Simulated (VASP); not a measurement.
# ScZn (Pm-3m) in VASP: further runs

Runs on ScZn. Level: PBEsol. Tasks: single point, relaxation of cell and atoms.

Program: VASP 6.6.1. These are calculated values, not measurements. Logs are shortened: lines on timing, memory, paths and dates and some standing lists are left out, and cuts for length are marked.

## 1. The cell of the first run

Symmetry: Pm-3m, No. 221, cubic system. The conventional cell has a = 3.302 Å, b = 3.302 Å, c = 3.302 Å, α = 90.00°, β = 90.00°, γ = 90.00°. Within 3.8 Å of Sc (site symmetry m-3m) lie 8 Zn at 2.86 Å and 6 Sc at 3.30 Å. Zn (site symmetry m-3m) has 8 Sc at 2.86 Å and 6 Zn at 3.30 Å within 3.8 Å.

## 2. Single point, PBEsol

File INCAR:

```
ALGO = Normal ; EDIFF = 1E-6
ENCUT = 520 ; GGA = PS
ISIF = 2 ; ISMEAR = -1
LASPH = T ; LCHARG = T
LELF = T ; LREAL = F
LVHAR = T ; LWAVE = F
NBANDS = 18 ; NELM = 100
PREC = Accurate ; SIGMA = 0.1
```

File KPOINTS:

```
k-points
0
Gamma
  12 12 12
```

File POSCAR:

```
ScZn
1.0
    3.3017028418      0.0000000000      0.0000000000
    0.0000000000      3.3017028418      0.0000000000
    0.0000000000      0.0000000000      3.3017028418
Sc Zn
1 1
Direct
    0.0000000000      0.0000000000      0.0000000000
    0.5000000000      0.5000000000      0.5000000000
```

Potentials or basis: VASP PAW PBE potentials, release 64 (Sc_sv, Zn).

Launch:

```console
cat potpaw_PBE.64/Sc_sv/POTCAR potpaw_PBE.64/Zn/POTCAR > POTCAR
mpirun -np 1 vasp_std > vasp.out
```

OUTCAR:

```text
EDIFF = 1E-6
   ENCUT = 520
   GGA = PS
   ISIF = 2
   ISMEAR = -1
   LASPH = T
   LREAL = F
   NELM = 100
   PREC = Accurate

 ion  position               nearest neighbor table
   1  0.000  0.000  0.000-   2 2.86   2 2.86   2 2.86   2 2.86   2 2.86   2 2.86   2 2.86   2 2.86

   2  0.500  0.500  0.500-   1 2.86   1 2.86   1 2.86   1 2.86   1 2.86   1 2.86   1 2.86   1 2.86

  LATTYP: Found a simple cubic cell.
 ALAT       =     3.3017028418

  Lattice vectors:

 A1 = (   3.3017028418,   0.0000000000,   0.0000000000)
 A2 = (   0.0000000000,   3.3017028418,   0.0000000000)
 A3 = (   0.0000000000,   0.0000000000,   3.3017028418)

Analysis of symmetry for initial positions (statically):
=====================================================================
 Subroutine PRICEL returns:
 Original cell was already a primitive cell.

 Routine SETGRP: Setting up the symmetry group for a
 simple cubic supercell.

 Subroutine GETGRP returns: Found 48 space group operations
 (whereof 48 operations were pure point group operations)
 out of a pool of 48 trial point group operations.

The static configuration has the point symmetry O_h .

Analysis of symmetry for dynamics (positions and initial velocities):
=====================================================================
 Subroutine PRICEL returns:
 Original cell was already a primitive cell.

 Routine SETGRP: Setting up the symmetry group for a
 simple cubic supercell.

 Subroutine GETGRP returns: Found 48 space group operations
 (whereof 48 operations were pure point group operations)
 out of a pool of 48 trial point group operations.

The dynamic configuration has the point symmetry O_h .

 Subroutine INISYM returns: Found 48 space group operations
 (whereof 48 operations are pure point group operations),
 and found     1 'primitive' translations

----------------------------------------------------------------------------------------

                                     Primitive cell

  volume of cell :      35.9927

  direct lattice vectors                    reciprocal lattice vectors
     3.301702842  0.000000000  0.000000000     0.302874016  0.000000000  0.000000000
     0.000000000  3.301702842  0.000000000     0.000000000  0.302874016  0.000000000
     0.000000000  0.000000000  3.301702842     0.000000000  0.000000000  0.302874016

  length of vectors
[... 72 lines left out ...]
 SYSTEM =  unknown system
   PREC   = accura    normal or accurate (medium, high low for compatibility)
   ISTART =      0    job   : 0-new  1-cont  2-samecut
   ICHARG =      2    charge: 1-file 2-atom 10-const
   ISPIN  =      1    spin polarized calculation?
   LNONCOLLINEAR =      F non collinear calculations
   LSORBIT =      F    spin-orbit coupling
   LASPH  =      T    aspherical Exc in radial PAW
   ENCUT  =  520.0 eV  38.22 Ry    6.18 a.u.   6.14  6.14  6.14*2*pi/ulx,y,z
   NELM   =    100;   NELMIN=  2; NELMDL= -5     # of ELM steps
   EDIFF  = 0.1E-05   stopping-criterion for ELM
   LREAL  =      F    real-space projection
   EDIFFG = 0.1E-04   stopping-criterion for IOM
   NSW    =      0    number of steps for IOM
   IBRION =     -1    ionic relax: 0-MD 1-quasi-New 2-CG
   NFREE  =      0    steps in history (QN), initial steepest desc. (CG)
   ISIF   =      2    stress and relaxation
   ISYM   =      2    0-nonsym 1-usesym 2-fastsym
   POTIM  = 0.5000    time-step for ionic-motion
   TEBEG  =    0.0;   TEEND  =   0.0 temperature during run
   PSTRESS=    0.0 pullay stress
   NELECT =      23.0000    total number of electrons
   NUPDOWN=      -1.0000    fix difference up-down
   EMIN   =  10.00;   EMAX   =-10.00  energy-range for DOS
   EFERMI =   0.00;   METHOD = LEGACY
   ISMEAR =    -1;   SIGMA  =   0.10  broadening in eV -4-tet -1-fermi 0-gaus
   EFERMI_NEDOS =   21; number of points for ismear=-14 and -15
   IALGO  =     38    algorithm
   IMIX   =      4    mixing-type and parameters
     AMIX     =   0.40;   BMIX     =  1.00
     AMIX_MAG =   1.60;   BMIX_MAG =  1.00
  volume/ion in A,a.u.               =      18.00       121.45
  Fermi-wavevector in a.u.,A,eV,Ry     =   1.410088  2.664679 27.053108  1.988347
  Thomas-Fermi vector in A             =   2.532077
   LORBIT       =      0    0 simple, 1 ext, 2 COOP (PROOUT), +10 PAW based schemes
   GGA     = PS    functional components
   LHFCALC =     F    Hartree Fock is set to
   AEXX    =    0.0000 exact exchange contribution
   IVDW    =     0    specifies the selected vdW correction
   LEPSILON=     F    determine dielectric tensor
   LRPA    =     F    only Hartree local field effects (RPA)
 non-spin polarized calculation
  energy-cutoff  :      520.00
  volume of cell :       35.99
 maximum number of plane-waves:       992
 NGX is ok and might be reduce to    28
   NGX = 13   NGY = 13   NGZ = 13

 number of electron      23.0000013 magnetization

 Free energy of the ion-electron system (eV)
  ---------------------------------------------------
  ext. energy  EPLUGINS =         0.00000000
  ---------------------------------------------------
  free energy    TOTEN  =        -8.99223983 eV

  energy without entropy =       -8.93237773  energy(sigma->0) =       -8.96230878

 E-fermi :   3.7816     XC(G=0): -11.1363

 val. band max:        3.7717349007   @ k =   0.3333   0.2500   0.0833
 cond. band min:       3.7824823436   @ k =   0.4167   0.2500   0.1667
 fundamental gap:      0.0107474428
 Fermi energy:         3.7816132858

 k-point     1 :       0.0000    0.0000    0.0000
  band No.  band energies     occupation
      1     -45.5210      2.00000
      2     -24.1554      2.00000
      3     -24.1554      2.00000
      4     -24.1554      2.00000
      5      -4.0073      2.00000
      6      -3.4397      2.00000
[... 481 lines left out ...]
      5      -3.3970      2.00000
      6      -3.3451      2.00000
[... 10 lines left out ...]
     17       9.6875      0.00000
     18      11.4048      0.00000

 [... further k-points ...]
[... 5 lines left out ...]
  --------------------------------------------------------------------------------------
  -------------------------------------------------------------------------------------
  Total        0.0359713      0.0359713      0.0359713     -0.0000000     -0.0000000      0.0000000
  in kB        1.6012248      1.6012248      1.6012248     -0.0000000     -0.0000000      0.0000000
  external PRESSURE =       1.6012248 kB  Pullay stress =       0.0000000 kB

 VOLUME and BASIS-vectors are now :
 -----------------------------------------------------------------------------
  energy-cutoff  :      520.00
  volume of cell :       35.99
      direct lattice vectors                 reciprocal lattice vectors
     3.301702842  0.000000000  0.000000000     0.302874016  0.000000000  0.000000000
     0.000000000  3.301702842  0.000000000     0.000000000  0.302874016  0.000000000
     0.000000000  0.000000000  3.301702842     0.000000000  0.000000000  0.302874016

 POSITION                                       TOTAL-FORCE (eV/Angst)
 -----------------------------------------------------------------------------------
      0.00000      0.00000      0.00000         0.000000      0.000000      0.000000
      1.65085      1.65085      1.65085         0.000000      0.000000      0.000000
 -----------------------------------------------------------------------------------
    total drift:                                0.000000      0.000000      0.000000

  FREE ENERGIE OF THE ION-ELECTRON SYSTEM (eV)
  ---------------------------------------------------
  free  energy   TOTEN  =        -8.9922398277 eV

  energy  without entropy=       -8.9323777328  energy(sigma->0) =       -8.96230878
```

OSZICAR:

```text
N       E                     dE             d eps       ncg     rms          rms(c)
DAV:   1     0.150671501074E+03    0.15067E+03   -0.10783E+04  3056   0.158E+03
DAV:   2    -0.432847934622E+01   -0.15500E+03   -0.15288E+03  3040   0.389E+02
DAV:   3    -0.101054006281E+02   -0.57769E+01   -0.57282E+01  4064   0.914E+01
DAV:   4    -0.101875967528E+02   -0.82196E-01   -0.82062E-01  4032   0.990E+00
DAV:   5    -0.101896151254E+02   -0.20184E-02   -0.20183E-02  4048   0.141E+00    0.742E+00
DAV:   6    -0.907845796067E+01    0.11112E+01   -0.28344E+00  3944   0.230E+01    0.236E+00
DAV:   7    -0.900514989764E+01    0.73308E-01   -0.35649E-01  4008   0.546E+00    0.861E-01
DAV:   8    -0.899621743624E+01    0.89325E-02   -0.27057E-02  3968   0.241E+00    0.609E-01
DAV:   9    -0.899233500285E+01    0.38824E-02   -0.40304E-03  3192   0.825E-01    0.763E-02
DAV:  10    -0.899225566481E+01    0.79338E-04   -0.10657E-03  3938   0.356E-01    0.308E-02
DAV:  11    -0.899224071256E+01    0.14952E-04   -0.12056E-04  3952   0.109E-01    0.704E-03
DAV:  12    -0.899223982770E+01    0.88486E-06   -0.37133E-06  3892   0.244E-02
   1 F= -.89922398E+01 E0= -.89623088E+01  d E =-.598621E-01
```

Run time: 32 s. Hardware: 1 thread of Intel Xeon Platinum 8488C (Sapphire Rapids), shared host; peak memory 0.19 GiB.

What came out:

| Item | Value |
| --- | --- |
| Free energy | -8.9922 eV |
| Pressure | 0.2 GPa |
| Band gap on the k mesh | zero (an odd number of electrons rules out a gap without spin polarisation) |

Levels at points of the mesh, in eV from the Fermi level:
| k point | band 8 | band 9 | band 10 | band 11 | band 12 | band 13 | band 14 | band 15 |
| --- | --- | --- | --- | --- | --- | --- | --- | --- |
| (0.00, 0.00, 0.00) | -6.90 | -6.90 | -6.90 | 0.10 | 0.10 | 3.09 | 3.09 | 3.09 |
| (0.50, 0.00, 0.00) | -6.97 | -6.86 | -4.43 | -3.70 | 0.38 | 1.28 | 1.28 | 3.12 |
| (0.50, 0.50, 0.00) | -7.03 | -6.71 | -3.61 | -0.58 | -0.58 | 0.29 | 2.24 | 2.24 |
| (0.50, 0.50, 0.50) | -6.70 | -6.70 | -1.76 | -1.76 | -1.76 | 0.94 | 3.92 | 3.92 |

Caveat: the PAW data sets were made with another functional, which shifts forces and pressure a little.

## 3. Relaxation of cell and atoms, PBEsol

This run uses another cell than the first one, of 18.80 Å³/atom.

File INCAR:

```
SYSTEM = ScZn
  PREC = Accurate
  ENCUT = 600
  EDIFF = 1E-6
  ISMEAR = -1
  SIGMA = 0.1
  LREAL = .False.
  LASPH = .True.
  NELM = 80
  ALGO = Normal
  ISIF = 3
  LWAVE = .False.
  LCHARG = .False.
  GGA = PS
  IBRION = 2
  NSW = 100
  EDIFFG = -0.002
```

File KPOINTS:

```
Automatic mesh
0
Gamma
  12 12 12
  0 0 0
```

File POSCAR:

```
ScZn
1.0
    3.3500000000      0.0000000000      0.0000000000
    0.0000000000      3.3500000000      0.0000000000
    0.0000000000      0.0000000000      3.3500000000
Sc Zn
1 1
Direct
    0.0000000000      0.0000000000      0.0000000000
    0.5000000000      0.5000000000      0.5000000000
```

Potentials or basis: VASP PAW PBE potentials, release 64 (Sc_sv, Zn).

Launch:

```console
cat potpaw_PBE.64/Sc_sv/POTCAR potpaw_PBE.64/Zn/POTCAR > POTCAR
mpirun -np 1 vasp_std > vasp.out
```

OUTCAR:

```text
SYSTEM = ScZn
   PREC = Accurate
   ENCUT = 600
   EDIFF = 1E-6
   ISMEAR = -1
   LREAL = .False.
   LASPH = .True.
   NELM = 80
   ISIF = 3
   GGA = PS
   IBRION = 2
   NSW = 100
   EDIFFG = -0.002

 ion  position               nearest neighbor table
   1  0.000  0.000  0.000-   2 2.90   2 2.90   2 2.90   2 2.90   2 2.90   2 2.90   2 2.90   2 2.90

   2  0.500  0.500  0.500-   1 2.90   1 2.90   1 2.90   1 2.90   1 2.90   1 2.90   1 2.90   1 2.90

  LATTYP: Found a simple cubic cell.
 ALAT       =     3.3500000000

  Lattice vectors:

 A1 = (   3.3500000000,   0.0000000000,   0.0000000000)
 A2 = (   0.0000000000,   3.3500000000,   0.0000000000)
 A3 = (   0.0000000000,   0.0000000000,   3.3500000000)

Analysis of symmetry for initial positions (statically):
=====================================================================
 Subroutine PRICEL returns:
 Original cell was already a primitive cell.

 Routine SETGRP: Setting up the symmetry group for a
 simple cubic supercell.

 Subroutine GETGRP returns: Found 48 space group operations
 (whereof 48 operations were pure point group operations)
 out of a pool of 48 trial point group operations.

The static configuration has the point symmetry O_h .

Analysis of symmetry for dynamics (positions and initial velocities):
=====================================================================
 Subroutine PRICEL returns:
 Original cell was already a primitive cell.

 Routine SETGRP: Setting up the symmetry group for a
[... 152 lines left out ...]
  ---------------------------------------------------
  free energy    TOTEN  =        -8.97760293 eV

  energy without entropy =       -8.91712484  energy(sigma->0) =       -8.94736389

 E-fermi :   3.5169     XC(G=0): -10.9296

 val. band max:        3.5137401353   @ k =   0.5000   0.3333   0.0000
 cond. band min:       3.5288150631   @ k =   0.4167   0.2500   0.1667
 fundamental gap:      0.0150749277
 Fermi energy:         3.5169242354

 k-point     1 :       0.0000    0.0000    0.0000
  band No.  band energies     occupation
      1     -45.9121      2.00000
      2     -24.5498      2.00000
      3     -24.5498      2.00000
      4     -24.5498      2.00000
      5      -4.0952      2.00000
      6      -3.6147      2.00000
      7      -3.6147      2.00000
      8      -3.3238      2.00000
      9      -3.3238      2.00000
     10      -3.3238      2.00000
     11       3.6209      0.52249
     12       3.6209      0.52249
     13       6.4519      0.00000
     14       6.4519      0.00000
[... 558 lines left out ...]
--------------------------------------- Ionic step        5  -------------------------------------------

 number of electron      23.0000011 magnetization

 Free energy of the ion-electron system (eV)
  ---------------------------------------------------
  ext. energy  EPLUGINS =         0.00000000
  ---------------------------------------------------
  free energy    TOTEN  =        -8.99298148 eV

  energy without entropy =       -8.93306790  energy(sigma->0) =       -8.96302469

 E-fermi :   3.7660     XC(G=0): -11.1246

 val. band max:        3.7558585719   @ k =   0.3333   0.2500   0.0833
 cond. band min:       3.7666546205   @ k =   0.3333   0.2500   0.0000
 fundamental gap:      0.0107960486
 Fermi energy:         3.7660293054

 k-point     1 :       0.0000    0.0000    0.0000
  band No.  band energies     occupation
      1     -45.5440      2.00000
      2     -24.1791      2.00000
      3     -24.1791      2.00000
      4     -24.1791      2.00000
      5      -4.0125      2.00000
      6      -3.4502      2.00000
      7      -3.4502      2.00000
      8      -3.1270      2.00000
      9      -3.1270      2.00000
     10      -3.1270      2.00000
     11       3.8655      0.54005
     12       3.8655      0.54005
     13       6.8505      0.00000
     14       6.8505      0.00000
[... 444 lines left out ...]
  FREE ENERGIE OF THE ION-ELECTRON SYSTEM (eV)
  ---------------------------------------------------
  free  energy   TOTEN  =        -8.9929814766 eV

  energy  without entropy=       -8.9330679035  energy(sigma->0) =       -8.96302469

 reached required accuracy - stopping structural energy minimisation
```

OSZICAR:

```text
N       E                     dE             d eps       ncg     rms          rms(c)
DAV:   1     0.167132765067E+03    0.16713E+03   -0.12048E+04  2552   0.208E+03
DAV:   2    -0.323565328014E+01   -0.17037E+03   -0.16903E+03  2534   0.485E+02
DAV:   3    -0.101203178938E+02   -0.68847E+01   -0.68243E+01  3969   0.111E+02
[... 40 lines left out ...]
DAV:   2    -0.899300843903E+01    0.23876E-03   -0.11045E-03  3178   0.595E-01    0.359E-02
DAV:   3    -0.899298840857E+01    0.20030E-04   -0.70170E-05  3458   0.129E-01    0.179E-02
DAV:   4    -0.899298396199E+01    0.44466E-05   -0.35594E-06  2156   0.307E-02    0.105E-02
DAV:   5    -0.899298150456E+01    0.24574E-05   -0.36917E-06  2644   0.204E-02    0.129E-03
DAV:   6    -0.899298147664E+01    0.27922E-07   -0.28077E-07  1267   0.101E-02
   5 F= -.89929815E+01 E0= -.89630247E+01  d E =-.768556E-05
```

CONTCAR:

```text
ScZn
   1.00000000000000
     3.3043916657456811   -0.0000000000000000    0.0000000000000000
    -0.0000000000000000    3.3043916657456811    0.0000000000000000
    -0.0000000000000000   -0.0000000000000000    3.3043916657456811
  Sc              Zn
     1     1
Direct
     0.0000000000000000    1.0000000000000000    0.0000000000000000
     0.5000000000000000    0.5000000000000000    0.5000000000000000

  0.00000000E+00  0.00000000E+00  0.00000000E+00
  0.00000000E+00  0.00000000E+00  0.00000000E+00
```

Wall time 1.9 min (1 thread of Intel Xeon Platinum 8488C (Sapphire Rapids), shared host); peak memory 0.21 GiB.

What came out:

| Property | Result |
| --- | --- |
| Free energy | -8.9930 eV |
| Relaxed volume | 18.04 Å³/atom |
| Relaxed cell | a = 3.304 Å, b = 3.304 Å, c = 3.304 Å, α = 90.00°, β = 90.00°, γ = 90.00° |
| Space group after relaxing (to 0.1 Å) | Pm-3m (No. 221) |
| Energy gained by relaxing | 7.7 meV/atom |
| Ionic steps | 5 |
| Pressure after relaxing | 0.0 GPa |
| Band gap on the k mesh | zero (an odd number of electrons rules out a gap without spin polarisation) |

Step by step:
```
step  energy change (eV)  largest force (eV/Å)  pressure (GPa)  volume (Å³)
   1              0.0000                0.0000           -3.18        37.60
   2             -0.0137                0.0000            1.25        35.60
   3             -0.0154                0.0000           -0.13        36.09
   4             -0.0154                0.0000            0.06        36.05
   5             -0.0154                0.0000            0.01        36.08
```

Final structure:
```
Sc Zn
1.0
     3.30439    0.00000    0.00000
     0.00000    3.30439    0.00000
     0.00000    0.00000    3.30439
Sc Zn
1 1
Cartesian
  0.0000 3.3044 0.0000
  1.6522 1.6522 1.6522
```

Caveat: the PAW data sets were made with another functional, which shifts forces and pressure a little.
